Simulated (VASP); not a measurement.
# Tl: molecular dynamics, part 3 of 3

How do the atoms of Tl move at these temperatures? The start is a computed cell from the Materials Project.

VASP 6.6.1; LDA; plane waves and PAW (Tl).

So far. Step 2 (Relax the host): The run ended after 11 ionic steps, 0.195 eV below its first step, once forces and stress met EDIFFG = -0.02. Step 3 (Relax the host again, on a new basis): The start already met the threshold, so nothing moved.

## 4. Molecular dynamics (continued)

Parts of OUTCAR (step 4):

```text
 Found      8 irreducible k-points:

   k-points           NKPTS =      8   k-points in BZ     NKDIM =      8   number of bands    NBANDS=     80

   dimension x,y,z NGX =    36 NGY =   36 NGZ =   48
   dimension x,y,z NGXF=    72 NGYF=   72 NGZF=   96

   ENCUT  =  220.0 eV  16.17 Ry    4.02 a.u.  11.89 11.89 14.26*2*pi/ulx,y,z

   NELECT =     108.0000    total number of electrons

 E-fermi :   4.8240

 k-point     1 :       0.0000    0.0000    0.0000
  band No.  band energies     occupation
    ...
     50       4.3921      1.99845
     51       4.5185      1.98747
     52       4.6142      1.94019
     53       4.6416      1.90735
     54       4.8563      0.73871
     55       4.9054      0.41172
     56       4.9534      0.20933
     57       5.0282      0.06550
     58       5.1373      0.01102
     59       5.1926      0.00442
    ...

 k-point     2 :       0.5000    0.0000    0.0000
  band No.  band energies     occupation
    ...
     52       4.2846      1.99974
     53       4.3635      1.99904
     54       4.4111      1.99788
     55       4.4999      1.99078
     56       4.5770      1.96727
     57       5.5874      0.00001
     58       5.6756      0.00000
     59       5.7978      0.00000
     60       5.9067      0.00000
     61       5.9949      0.00000
    ...

  Total       11.0327356      9.4147739     -8.0158891      0.4880885     -0.1124490      0.5607006
  in kB       17.8945196     15.2702705    -13.0013526      0.7916540     -0.1823863      0.9094271
  external PRESSURE =       6.7211458 kB  Pullay stress =       0.0000000 kB

  energy-cutoff  :      220.00
  volume of cell :      987.81
      direct lattice vectors                 reciprocal lattice vectors
     9.834766678  0.000000000  0.000000000     0.101680094  0.058705030  0.000000000
    -4.917383339  8.517157783  0.000000000     0.000000000  0.117410059  0.000000000
     0.000000000  0.000000000 11.792747379     0.000000000  0.000000000  0.084797882

 POSITION                                       TOTAL-FORCE (eV/Angst)
 -----------------------------------------------------------------------------------
      1.53599      0.79095      8.78711        -0.115394      0.205692     -0.061881
      0.04166      3.76947      8.74755         0.144890      0.034391      0.302866
     -1.79494      6.54173      8.75912         0.184734     -0.002721      0.306796
      4.80315      0.96266      8.82916         0.043067     -0.214085      0.119447
      3.21111      3.71721      8.69504         0.185374      0.027417      0.365746
      1.52891      6.56949      8.71940         0.119793      0.347171      0.105545
      8.05511      1.21692      8.83625         0.268569     -1.061273      0.198602
      6.59456      3.70078      8.81029        -0.453263      0.647453      0.012322
      4.86658      6.48597      8.74463        -0.278424      0.032643      0.080515
     -4.76427      8.48517      5.83225        -0.062337      0.085010      0.304760
     -1.34261      2.74856      6.01317        -0.167538      0.012298     -0.239821
     -3.23730      5.61710      5.85802        -0.231314     -0.092884      0.043162
     -1.48960      8.47811      6.01230        -0.052975      0.101281     -0.190068
      1.84391      3.03412      5.93027        -0.694004     -0.591039     -0.257991
     -0.08640      5.65230      5.92038         0.158870      0.191765     -0.137439
      6.66155      0.10979      5.83059        -0.066993     -0.157625      0.085065
      4.81192      2.94387      5.85053         0.785208     -0.148422      0.359995
      3.18530      5.73421      5.83122         0.164240      0.584673     -0.046037
     -0.01984      2.04233      2.85187         0.095596      0.151485     -0.092159
     -1.68828      4.84366      3.10578         0.039987      0.097317      0.016057
     -3.56281      7.76455      3.08768         1.043390     -0.024070     -0.149542
      3.50159      2.02447      3.09379        -0.507109     -0.582612     -0.285947
      1.73812      4.83697      2.81248        -0.085623     -0.347629      0.230039
      0.07432      7.50553      2.86968        -0.187303      0.298979      0.058002
      6.65405      1.97603      3.25727         0.167111     -0.236124     -0.270529
      4.93380      4.69088      3.06466         0.194641      0.216729     -0.190120
      3.41053      7.45771      2.86047        -0.618445      0.343746     -0.131799
     -4.72687      8.49438     11.66430        -0.641948      0.119623     -0.027963
      8.12878      2.87804     11.73614        -0.362454     -0.716250      0.054485
      6.50487      5.70845      0.34247        -0.033304     -0.010204     -0.151202
      3.25650      0.03395      0.11014         0.332389     -0.151104      0.061292
      1.71499      2.84305     11.77271         0.046184     -0.376282     -0.081968
     -0.06711      5.27504      0.22268        -0.108738      0.860263     -0.255978
      1.49298      8.29384     11.68679         0.106608      0.274128     -0.005105
      4.84585      2.91279     11.75570         0.268910     -0.051099     -0.031041
      3.14466      5.68591     11.65670         0.337854      0.139951     -0.114852
 -----------------------------------------------------------------------------------
    total drift:                                0.020247      0.008595     -0.016745

  FREE ENERGIE OF THE ION-ELECTRON SYSTEM (eV)
  ---------------------------------------------------
  free  energy   TOTEN  =      -104.3504459708 eV

  energy  without entropy=     -104.1353470004  energy(sigma->0) =     -104.24289649

[... 7 further parts left out ...]
```

The trajectory, sampled:

```tsv
time (fs)	T (K)	potential (meV/atom)
2.0	700	0.0
18.0	667	0.8
34.0	658	3.4
50.0	658	7.5
66.0	583	12.5
82.0	646	15.2
98.0	684	16.9
114.0	720	20.1
128.0	569	20.6
144.0	769	21.5
160.0	827	24.9
176.0	579	28.9
192.0	722	31.0
208.0	650	32.7
224.0	734	33.1
240.0	650	34.4
```

Mean square displacement at the end: Tl 0.047 Å².

Positions (Å) and forces (eV/Å) at 240.0 fs:

```xyz
36
Lattice="9.835 0.000 0.000 -4.917 8.517 0.000 0.000 0.000 11.793" Properties=species:S:1:pos:R:3:forces:R:3 pbc="T T T"
Tl    1.536    0.791    8.787   -0.115    0.206   -0.062
Tl    0.042    3.769    8.748    0.145    0.034    0.303
Tl   -1.795    6.542    8.759    0.185   -0.003    0.307
Tl    4.803    0.963    8.829    0.043   -0.214    0.119
Tl    3.211    3.717    8.695    0.185    0.027    0.366
Tl    1.529    6.569    8.719    0.120    0.347    0.106
Tl    8.055    1.217    8.836    0.269   -1.061    0.199
Tl    6.595    3.701    8.810   -0.453    0.647    0.012
Tl    4.867    6.486    8.745   -0.278    0.033    0.081
Tl   -4.764    8.485    5.832   -0.062    0.085    0.305
Tl   -1.343    2.749    6.013   -0.168    0.012   -0.240
Tl   -3.237    5.617    5.858   -0.231   -0.093    0.043
Tl   -1.490    8.478    6.012   -0.053    0.101   -0.190
Tl    1.844    3.034    5.930   -0.694   -0.591   -0.258
Tl   -0.086    5.652    5.920    0.159    0.192   -0.137
Tl    6.662    0.110    5.831   -0.067   -0.158    0.085
Tl    4.812    2.944    5.851    0.785   -0.148    0.360
Tl    3.185    5.734    5.831    0.164    0.585   -0.046
Tl   -0.020    2.042    2.852    0.096    0.151   -0.092
Tl   -1.688    4.844    3.106    0.040    0.097    0.016
Tl   -3.563    7.765    3.088    1.043   -0.024   -0.150
Tl    3.502    2.024    3.094   -0.507   -0.583   -0.286
Tl    1.738    4.837    2.812   -0.086   -0.348    0.230
Tl    0.074    7.506    2.870   -0.187    0.299    0.058
Tl    6.654    1.976    3.257    0.167   -0.236   -0.271
Tl    4.934    4.691    3.065    0.195    0.217   -0.190
Tl    3.411    7.458    2.860   -0.618    0.344   -0.132
Tl   -4.727    8.494   11.664   -0.642    0.120   -0.028
Tl    8.129    2.878   11.736   -0.362   -0.716    0.054
Tl    6.505    5.708    0.342   -0.033   -0.010   -0.151
Tl    3.256    0.034    0.110    0.332   -0.151    0.061
Tl    1.715    2.843   11.773    0.046   -0.376   -0.082
Tl   -0.067    5.275    0.223   -0.109    0.860   -0.256
Tl    1.493    8.294   11.687    0.107    0.274   -0.005
Tl    4.846    2.913   11.756    0.269   -0.051   -0.031
Tl    3.145    5.686   11.657    0.338    0.140   -0.115
```

This step gave:

```yaml
electronic_cycles: 495
electrons: 108
mean_temperature_over_the_second_half: 671.6 K
mean_potential_energy_over_the_second_half: -2.905 eV/atom
```

Second half of the stage. The pair distribution g(r), Tl-Tl by r; read off at these points:

r (Å), pair distribution g(r), Tl-Tl and a bar:
```
     0.04       0.00 
     0.21       0.00 
     0.47       0.00 
     0.64       0.00 
     0.90       0.00 
     1.07       0.00 
     1.24       0.00 
     1.50       0.00 
     1.67       0.00 
     1.84       0.00 
     2.10       0.00 
     2.27       0.00 
     2.53       0.00 
     2.70       0.00 
     2.87       0.25 ##
     3.13       1.97 ##############
     3.30       4.34 ##############################
     3.39       4.36 ##############################
     3.47       4.35 ##############################
     3.73       0.74 #####
     3.90       0.12 #
     4.16       0.03 
     4.33       0.03 
     4.50       0.28 ##
     4.76       1.13 ########
     4.84       1.40 ##########
     4.93       1.27 #########
     5.10       0.17 #
     5.36       0.18 #
     5.53       1.17 ########
     5.79       2.93 ####################
     5.96       1.82 #############
```

Beyond half the shortest lattice vector, 4.9 Å, g(r) counts periodic images.

From every step, with the plain mean of all displacements taken off; figures from the saved frames alone differ a little. Mean square displacement, Tl against time:

time (fs), mean square displacement, Tl (Å²) and a bar:
```
       10     0.0005 
       20     0.0017 #
       30     0.0037 ##
       40     0.0063 ####
       50     0.0094 ######
       60     0.0129 ########
       70     0.0157 ##########
       80     0.0186 ############
       90     0.0211 #############
      100     0.0232 ###############
      110     0.0267 #################
      120     0.0290 ###################
      130     0.0297 ###################
      140     0.0306 ####################
      150     0.0320 #####################
      160     0.0346 ######################
      170     0.0368 ########################
      180     0.0394 #########################
      190     0.0405 ##########################
      200     0.0419 ###########################
      210     0.0436 ############################
      220     0.0451 #############################
      230     0.0464 ##############################
```

## 5. Results

| Item | Value |
| --- | --- |
| stage 1 (andersen, 700 to 700 K) | mean temperature over the second half 672 K |

Over the second half of the last stage the temperature averages 672 K, against a target of 700 K at its end. The stage lasts 238 fs, and over its second half the mean square displacements average 0.038 Å² for Tl. In the last stage some displacements still grow at the end, so the places and amplitudes are not settled. The run is short and the cell small, so averages carry sampling noise and a crystal can overheat past its melting point. Pair distances beyond half the cell's width count periodic images.

Run times and hardware (VASP, LDA, Tl), all on 4 MPI ranks of AMD EPYC 7R43 (Zen 3), shared host:

| run | atoms | k-mesh | cutoff | runs | wall time |
| --- | --- | --- | --- | --- | --- |
| cell relaxation | 4 | 8×8×2 | 350 eV | 2 | 5 to 42 s each |
| dynamics of 120 steps | 36 | 2×2×2 | 220 eV | 1 | 27 min |

[Lines on the potential files, build, host, timing and source positions are cut from VASP's logs without a mark.]

[Logs are printed without paths, hosts, clocks, repeated set-up lines and the standing remarks that a program may print on its own settings, such as how far it seeks lower states.]

[Hosts, paths, dates, database ids (printed as entryN), source tags and the programs' standing remarks are cut or masked in the printed files.]

[Runs that stopped without an error message from VASP are left out.]
